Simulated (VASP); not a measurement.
# CrB2 (P6/mmm) in VASP: notebook

Aim: see how the results for CrB2 move with the level of theory and the settings. Levels: PBE, BLYP. Tasks: single point.

Program: VASP 6.6.1. These are calculated values, not measurements. Logs are shortened: lines on timing, memory, paths and dates and some standing lists are left out, and cuts for length are marked.

**1. The structure**

Symmetry: P6/mmm, No. 191, hexagonal system. The conventional cell has a = 2.970 Å, b = 2.970 Å, c = 3.070 Å, α = 90.00°, β = 90.00°, γ = 120.00°. Cr (site symmetry 6/mmm) is surrounded by 12 B at 2.30 Å. B (site symmetry -6m2) is surrounded by 3 B at 1.71 Å.

**2. Single point, PBE, collinear spin, typed start**

File INCAR:

```
ALGO = Fast
EDIFF = 1E-6
ENCUT = 520
GGA = PE
ISIF = 2
ISMEAR = 0
ISPIN = 2
LASPH = True
LCHARG = False
LMAXMIX = 4
LORBIT = 11
LREAL = False
LWAVE = False
MAGMOM = 3 0 0
NBANDS = 20
NELM = 150
PREC = Accurate
SIGMA = 0.1
```

File KPOINTS:

```
k-points
0
Gamma
  6 6 6
```

File POSCAR:

```
CrB2
1.0
    2.9700019705      0.0000000000      0.0000000000
   -1.4850009853      2.5720971558      0.0000000000
    0.0000000000      0.0000000000      3.0700000000
Cr B
1 2
Direct
    0.0000000000      0.0000000000      0.0000000000
    0.3333333333      0.6666666667      0.5000000000
    0.6666666667      0.3333333333      0.5000000000
```

Potentials or basis: VASP PAW PBE potentials, release 64 (Cr_pv, B).

Started as:

```
cat potpaw_PBE.64/Cr_pv/POTCAR potpaw_PBE.64/B/POTCAR > POTCAR
mpirun -np 1 vasp_std > vasp.out
```

OUTCAR:

```text
EDIFF = 1E-6
   ENCUT = 520
   GGA = PE
   ISIF = 2
   ISMEAR = 0
   ISPIN = 2
   LASPH = True
   LORBIT = 11
   LREAL = False
   NELM = 150
   PREC = Accurate

 ion  position               nearest neighbor table
   1  0.000  0.000  0.000-   2 2.30   3 2.30   2 2.30   3 2.30   3 2.30   3 2.30   2 2.30   2 2.30
                             3 2.30   3 2.30   2 2.30   2 2.30
   2  0.333  0.667  0.500-   3 1.71   3 1.71   3 1.71   1 2.30   1 2.30   1 2.30   1 2.30   1 2.30
                             1 2.30
   3  0.667  0.333  0.500-   2 1.71   2 1.71   2 1.71   1 2.30   1 2.30   1 2.30   1 2.30   1 2.30
                             1 2.30

  LATTYP: Found a hexagonal cell.
 ALAT       =     2.9700019705
 C/A-ratio  =     1.0336693479

  Lattice vectors:

 A1 = (   2.9700019705,   0.0000000000,   0.0000000000)
 A2 = (  -1.4850009853,   2.5720971558,   0.0000000000)
 A3 = (   0.0000000000,   0.0000000000,   3.0700000000)

Analysis of symmetry for initial positions (statically):
=====================================================================
 Subroutine PRICEL returns:
 Original cell was already a primitive cell.

 Routine SETGRP: Setting up the symmetry group for a
 hexagonal supercell.

 Subroutine GETGRP returns: Found 24 space group operations
 (whereof 24 operations were pure point group operations)
 out of a pool of 24 trial point group operations.

The static configuration has the point symmetry D_6h.

Analysis of symmetry for dynamics (positions and initial velocities):
=====================================================================
 Subroutine PRICEL returns:
 Original cell was already a primitive cell.

 Routine SETGRP: Setting up the symmetry group for a
 hexagonal supercell.

 Subroutine GETGRP returns: Found 24 space group operations
 (whereof 24 operations were pure point group operations)
 out of a pool of 24 trial point group operations.

The dynamic configuration has the point symmetry D_6h.

Analysis of structural, dynamic, and magnetic symmetry:
=====================================================================
 Subroutine PRICEL returns:
 Original cell was already a primitive cell.

 Routine SETGRP: Setting up the symmetry group for a
 hexagonal supercell.

 Subroutine GETGRP returns: Found 24 space group operations
 (whereof 24 operations were pure point group operations)
 out of a pool of 24 trial point group operations.

The overall configuration has the point symmetry D_6h.

 Subroutine INISYM returns: Found 24 space group operations
 (whereof 24 operations are pure point group operations),
 and found     1 'primitive' translations

----------------------------------------------------------------------------------------

                                     Primitive cell

  volume of cell :      23.4521

  direct lattice vectors                    reciprocal lattice vectors
     2.970001970  0.000000000  0.000000000     0.336700113  0.194393901  0.000000000
    -1.485000985  2.572097156  0.000000000     0.000000000  0.388787802  0.000000000
     0.000000000  0.000000000  3.070000000     0.000000000  0.000000000  0.325732899

  length of vectors
     2.970001970  2.970001971  3.070000000     0.388787802  0.388787802  0.325732899

  position of ions in fractional coordinates (direct lattice)
     0.000000000  0.000000000  0.000000000
     0.333333333  0.666666667  0.500000000
     0.666666667  0.333333333  0.500000000

  ion indices of the primitive-cell ions
   primitive index   ion index
                 1           1
                 2           2
                 3           3

----------------------------------------------------------------------------------------

 KPOINTS: k-points

Automatic generation of k-mesh.
 Grid dimensions read from file:
 generate k-points for:    6    6    6

 Generating k-lattice:

  Cartesian coordinates                     Fractional coordinates (reciprocal lattice)
     0.056116686  0.032398984  0.000000000     0.166666667 -0.000000000  0.000000000
     0.000000000  0.064797967  0.000000000     0.000000000  0.166666667  0.000000000
     0.000000000  0.000000000  0.054288817     0.000000000  0.000000000  0.166666667

  Length of vectors
     0.064797967  0.064797967  0.054288817

  Shift w.r.t. Gamma in fractional coordinates (k-lattice)
     0.000000000  0.000000000  0.000000000

 Subroutine IBZKPT returns following result:
 ===========================================

 Found     28 irreducible k-points:

 Following reciprocal coordinates:
            Coordinates               Weight
  0.000000  0.000000  0.000000      1.000000
  0.166667  0.000000  0.000000      6.000000
  0.333333 -0.000000  0.000000      6.000000
  0.500000  0.000000  0.000000      3.000000
  0.166667  0.166667  0.000000      6.000000
  0.333333  0.166667  0.000000     12.000000
[... 16 lines left out ...]
  0.166667  0.000000  0.500000      6.000000
  0.333333 -0.000000  0.500000      6.000000
[... 66 lines left out ...]
  free energy    TOTEN  =       -23.97053602 eV

  energy without entropy =      -23.95972666  energy(sigma->0) =      -23.96513134

 E-fermi :  10.3514     XC(G=0): -13.2008

 val. band max:       10.3354396997   @ k =   0.3333  -0.0000   0.0000
 cond. band min:      10.3558528723   @ k =   0.5000   0.0000   0.5000
 fundamental gap:      0.0204131726
 Fermi energy:        10.3514052130

 spin component 1

 k-point     1 :       0.0000    0.0000    0.0000
  band No.  band energies     occupation
      1     -33.7751      1.00000
      2     -33.6425      1.00000
      3     -33.6425      1.00000
      4      -4.3991      1.00000
      5       6.4796      1.00000
      6       6.4796      1.00000
[... 12 lines left out ...]
     19      27.3013      0.00000
     20      30.8662      0.00000

 k-point     2 :       0.1667    0.0000    0.0000
  band No.  band energies     occupation
      1     -33.7688      1.00000
      2     -33.6845      1.00000
      3     -33.6526      1.00000
      4      -3.8674      1.00000
      5       5.3199      1.00000
      6       6.5051      1.00000
[... 12 lines left out ...]
     19      28.4544      0.00000
     20      31.0025      0.00000
[... 465 lines left out ...]
      3     -33.6440      1.00000
      4      -1.9312      1.00000
      5       2.0045      1.00000
      6       6.2290      1.00000
[... 12 lines left out ...]
     19      24.8890      0.00000
     20      26.5847      0.00000

 k-point    24 :       0.3333   -0.0000    0.5000
  band No.  band energies     occupation
      1     -33.8468      1.00000
      2     -33.7564      1.00000
      3     -33.6633      1.00000
      4      -1.0055      1.00000
      5       3.5356      1.00000
      6       3.7161      1.00000
[... 12 lines left out ...]
     19      24.5206      0.00000
     20      27.7459      0.00000

 [... further k-points ...]

 spin component 2

 k-point     1 :       0.0000    0.0000    0.0000
  band No.  band energies     occupation
      1     -32.3015      1.00000
      2     -32.3015      1.00000
      3     -32.2611      1.00000
      4      -4.3331      1.00000
      5       6.9691      1.00000
      6       6.9691      1.00000
[... 12 lines left out ...]
     19      27.9638      0.00000
     20      30.8983      0.00000

 k-point     2 :       0.1667    0.0000    0.0000
  band No.  band energies     occupation
      1     -32.3464      1.00000
      2     -32.3122      1.00000
      3     -32.2540      1.00000
      4      -3.8008      1.00000
      5       5.6355      1.00000
      6       6.8543      1.00000
[... 12 lines left out ...]
     19      28.9906      0.00000
     20      31.0722      0.00000
[... 465 lines left out ...]
      3     -32.3028      1.00000
      4      -1.8959      1.00000
      5       2.1673      1.00000
      6       6.4517      1.00000
[... 12 lines left out ...]
     19      25.2982      0.00000
     20      26.8779      0.00000

 k-point    24 :       0.3333   -0.0000    0.5000
  band No.  band energies     occupation
      1     -32.4228      1.00000
      2     -32.3369      1.00000
      3     -32.3232      1.00000
      4      -0.9560      1.00000
      5       3.6371      1.00000
      6       3.8898      1.00000
[... 12 lines left out ...]
     19      24.5086      0.00000
     20      27.9663      0.00000

 [... further k-points ...]

------------------------ aborting loop because EDIFF is reached ----------------------------------------

  FORCE on cell =-STRESS in cart. coord.  units (eV):
  Direction    XX          YY          ZZ          XY          YZ          ZX
  --------------------------------------------------------------------------------------
  -------------------------------------------------------------------------------------
  Total       -0.4089700     -0.4089700     -0.8007590      0.0000000     -0.0000000      0.0000000
  in kB      -27.9395614    -27.9395614    -54.7053671      0.0000000     -0.0000000      0.0000000
  external PRESSURE =     -36.8614967 kB  Pullay stress =       0.0000000 kB

 VOLUME and BASIS-vectors are now :
 -----------------------------------------------------------------------------
  energy-cutoff  :      520.00
  volume of cell :       23.45
      direct lattice vectors                 reciprocal lattice vectors
     2.970001970  0.000000000  0.000000000     0.336700113  0.194393901  0.000000000
    -1.485000985  2.572097156  0.000000000     0.000000000  0.388787802  0.000000000
     0.000000000  0.000000000  3.070000000     0.000000000  0.000000000  0.325732899

 POSITION                                       TOTAL-FORCE (eV/Angst)
 -----------------------------------------------------------------------------------
      0.00000      0.00000      0.00000         0.000000      0.000000      0.000000
     -0.00000      1.71473      1.53500        -0.000000      0.000000      0.000000
      1.48500      0.85737      1.53500         0.000000      0.000000      0.000000
 -----------------------------------------------------------------------------------
    total drift:                               -0.000000      0.000000      0.000000

  FREE ENERGIE OF THE ION-ELECTRON SYSTEM (eV)
  ---------------------------------------------------
  free  energy   TOTEN  =       -23.9705360210 eV

  energy  without entropy=      -23.9597266615  energy(sigma->0) =      -23.96513134

 total charge

# of ion       s       p       d       tot
------------------------------------------
    1        0.274   6.343   4.347  10.964
    2        0.687   1.342   0.000   2.029
    3        0.687   1.342   0.000   2.029
--------------------------------------------------
tot          1.648   9.027   4.347  15.022

 magnetization (x)

# of ion       s       p       d       tot
------------------------------------------
    1        0.008   0.010   1.332   1.350
    2       -0.005  -0.015   0.000  -0.019
    3       -0.005  -0.015   0.000  -0.019
--------------------------------------------------
tot         -0.001  -0.020   1.332   1.311
```

It took 18 s on 1 thread of Intel Xeon Platinum 8488C (Sapphire Rapids), shared host; peak memory 0.16 GiB.

Results:

```yaml
Free_energy: -23.9705 eV
Pressure: -3.7 GPa
Band_gap_on_the_k_mesh: none (metal or under the smearing width)
Net_moment: 1.34 μB per cell
Site_moments: Cr +1.35; B -0.02 μB
Valence_electrons_inside_the_program's_atomic_spheres: Cr 10.96; B 2.03
```

Caveat: the k mesh is coarse (spacing up to 0.41 Å⁻¹), so the values aren't converged; a cell with one magnetic atom can't hold antiferromagnetic order, which such compounds often take.

**3. Single point, PBE, collinear spin, typed start**

File INCAR:

```
SYSTEM = CrB2
PREC     = Accurate       ! precision mode
ENCUT    = 520            ! plane-wave cutoff, eV
EDIFF    = 1E-7           ! SCF threshold, eV
ISMEAR   = 1              ! smearing method
SIGMA    = 0.074          ! smearing width, eV
LREAL    = .FALSE.        ! projectors in reciprocal space
LASPH    = .TRUE.         ! aspherical terms in the spheres
NELM     = 150            ! most SCF steps
ALGO     = Fast           ! electronic algorithm
ISIF     = 2              ! what is computed and relaxed
LWAVE    = .FALSE.        ! write WAVECAR
LCHARG   = .FALSE.        ! write CHGCAR
ISPIN    = 2              ! spin polarisation
MAGMOM   = 1.37 0 0       ! initial moments
LORBIT   = 11             ! projections on sites
LMAXMIX  = 4              ! l up to which the mixer works
GGA      = PE             ! functional
NBANDS   = 20             ! bands
```

File KPOINTS:

```
regular mesh
0
G
  3 3 2
  0 0 0
```

File POSCAR:

```
CrB2
1.0
    2.9700019705      0.0000000000      0.0000000000
   -1.4850009853      2.5720971558      0.0000000000
    0.0000000000      0.0000000000      3.0700000000
Cr B
1 2
Direct
    0.0760000000      0.7800000000      0.2690000000
    0.4093333333      1.4466666667      0.7690000000
    0.7426666667      1.1133333333      0.7690000000
```

Potentials or basis: VASP PAW PBE potentials, release 64 (Cr_pv, B).

Started as:

```
cat potpaw_PBE.64/Cr_pv/POTCAR potpaw_PBE.64/B/POTCAR > POTCAR
mpirun -np 1 vasp_std > vasp.out
```

Run time: 8.4 s. Hardware: 1 thread of Intel Xeon Platinum 8488C (Sapphire Rapids), shared host; peak memory 0.14 GiB.

It converged, with:

```
Free energy                                           : -23.9112 eV
Pressure                                              : -1.2 GPa
Band gap on the k mesh                                : none (metal or under the smearing width)
Net moment                                            : 1.67 μB per cell
Site moments                                          : Cr +1.78; B -0.06 μB
Valence electrons inside the program's atomic spheres : Cr 10.96; B 2.04
```

Stress tensor (GPa, compression positive):
```
-1.65  0.00  0.00
 0.00 -1.65  0.00
 0.00  0.00 -0.30
```

Levels at points of the mesh, in eV from the Fermi level:
Spin up:
```tsv
k point	band 6	band 7	band 8	band 9	band 10	band 11	band 12	band 13	band 14	band 15
(0.00, 0.00, 0.00)	-3.72	-3.61	-2.53	-0.51	-0.51	2.22	2.22	5.52	5.52	6.21
(0.00, 0.00, 0.50)	-2.00	-2.00	-1.74	-1.74	-0.59	-0.59	-0.57	6.21	6.85	9.55
```
Spin down:
| k point | band 5 | band 6 | band 7 | band 8 | band 9 | band 10 | band 11 | band 12 |
| --- | --- | --- | --- | --- | --- | --- | --- | --- |
| (0.00, 0.00, 0.00) | -3.11 | -3.11 | -2.58 | -2.15 | 0.96 | 0.96 | 3.10 | 3.10 |
| (0.00, 0.00, 0.50) | -8.67 | -0.87 | -0.87 | -0.72 | -0.72 | -0.27 | -0.27 | 1.50 |

Caveat: the k mesh is coarse (spacing up to 1.02 Å⁻¹), so the values aren't converged; a cell with one magnetic atom can't hold antiferromagnetic order, which such compounds often take.

**4. Single point, BLYP, collinear spin, typed start**

File INCAR:

```
SYSTEM = CrB2
PREC     = Accurate       ! precision mode
ENCUT    = 520            ! plane-wave cutoff, eV
EDIFF    = 1E-6           ! SCF threshold, eV
ISMEAR   = 1              ! smearing method
SIGMA    = 0.1            ! smearing width, eV
LREAL    = .False.        ! projectors in reciprocal space
LASPH    = .True.         ! aspherical terms in the spheres
NELM     = 150            ! most SCF steps
ALGO     = Normal         ! electronic algorithm
ISIF     = 2              ! what is computed and relaxed
LWAVE    = .False.        ! write WAVECAR
LCHARG   = .True.         ! write CHGCAR
ISPIN    = 2              ! spin polarisation
MAGMOM   = 1.37 0 0       ! initial moments
LORBIT   = 11             ! projections on sites
LMAXMIX  = 4              ! l up to which the mixer works
GGA      = B5             ! functional
ALDAX    = 1.0          
AGGAX    = 1.0          
AGGAC    = 1.0          
ALDAC    = 0.0          
LELF     = .True.         ! ELF
LVHAR    = .True.       
NBANDS   = 20             ! bands
```

File KPOINTS:

```
regular mesh
0
Gamma
  6 6 6
  0 0 0
```

File POSCAR:

```
CrB2
1.0
    2.9700019705      0.0000000000      0.0000000000
   -1.4850009853      2.5720971558      0.0000000000
    0.0000000000      0.0000000000      3.0700000000
Cr B
1 2
Direct
    0.0000000000      0.0000000000      0.0000000000
    0.3333333333      0.6666666667      0.5000000000
    0.6666666667      0.3333333333      0.5000000000
```

Started as:

```
cat potpaw_PBE.64/Cr_pv/POTCAR potpaw_PBE.64/B/POTCAR > POTCAR
mpirun -np 1 vasp_std > vasp.out
```

Run time: 26 s. Hardware: 1 thread of Intel Xeon Platinum 8488C (Sapphire Rapids), shared host; peak memory 0.15 GiB.

The run converged. Its results:

| Property | Result |
| --- | --- |
| Free energy | -21.1831 eV |
| Pressure | 4.6 GPa |
| Band gap on the k mesh | none (metal or under the smearing width) |
| Net moment | 1.35 μB per cell |
| Site moments | Cr +1.36; B -0.02 μB |
| Valence electrons inside the program's atomic spheres | Cr 10.98; B 2.05 |

Stress tensor (GPa, compression positive):
```
3.42 0.00 0.00
0.00 3.42 0.00
0.00 0.00 6.89
```

Levels at points of the mesh, in eV from the Fermi level:
Spin up:
```csv
k point,band 7,band 8,band 9,band 10,band 11,band 12,band 13,band 14
"(0.00, 0.00, 0.00)",-3.62,-2.68,-0.43,-0.43,1.94,1.94,5.42,5.42
"(0.50, 0.00, 0.00)",-4.00,-3.69,-0.79,-0.14,0.30,3.45,5.64,5.88
"(0.00, 0.00, 0.50)",-1.95,-1.71,-1.71,-1.00,-1.00,-0.76,5.88,6.68
"(0.50, 0.00, 0.50)",-4.91,-4.21,-0.39,-0.01,2.16,2.47,3.30,5.57
```
Spin down:
| k point | band 6 | band 7 | band 8 | band 9 | band 10 | band 11 |
| --- | --- | --- | --- | --- | --- | --- |
| (0.00, 0.00, 0.00) | -3.38 | -2.68 | -2.29 | 0.42 | 0.42 | 2.68 |
| (0.50, 0.00, 0.00) | -4.02 | -3.61 | -2.65 | 0.02 | 1.15 | 1.89 |
| (0.00, 0.00, 0.50) | -1.29 | -1.29 | -1.04 | -1.04 | -0.59 | -0.59 |
| (0.50, 0.00, 0.50) | -5.34 | -4.40 | -4.16 | 1.30 | 1.61 | 2.94 |

Caveat: the k mesh is coarse (spacing up to 0.41 Å⁻¹), so the values aren't converged; the PAW data sets were made with another functional, which shifts forces and pressure a little; a cell with one magnetic atom can't hold antiferromagnetic order, which such compounds often take.

**5. Overview**

| level | k mesh | smearing | gap on the mesh (eV) | pressure (GPa) | moment (μB) |
| --- | --- | --- | --- | --- | --- |
| PBE | 6 × 6 × 6 | gaussian 0.1 eV | none | -3.7 | 1.34 |
| PBE | 3 × 3 × 2 | methfessel-paxton 0.074 eV | none | -1.2 | 1.67 |
| BLYP | 6 × 6 × 6 | methfessel-paxton 0.1 eV | none | 4.6 | 1.35 |

Alike in all rows: task single point; potentials or basis VASP PAW PBE potentials, release 64 (Cr_pv, B); spin collinear, typed start; cell as given; cutoff (eV) 520; the mesh is coarse, so values aren't converged.

Caveats: all runs use coarse meshes; a cell with one magnetic atom can't hold antiferromagnetic order, which such compounds often take; the PAW data sets were made with another functional, which shifts forces and pressure a little (some runs).

Total energies depend on the potentials used, so only differences within one code and one set of settings carry meaning.
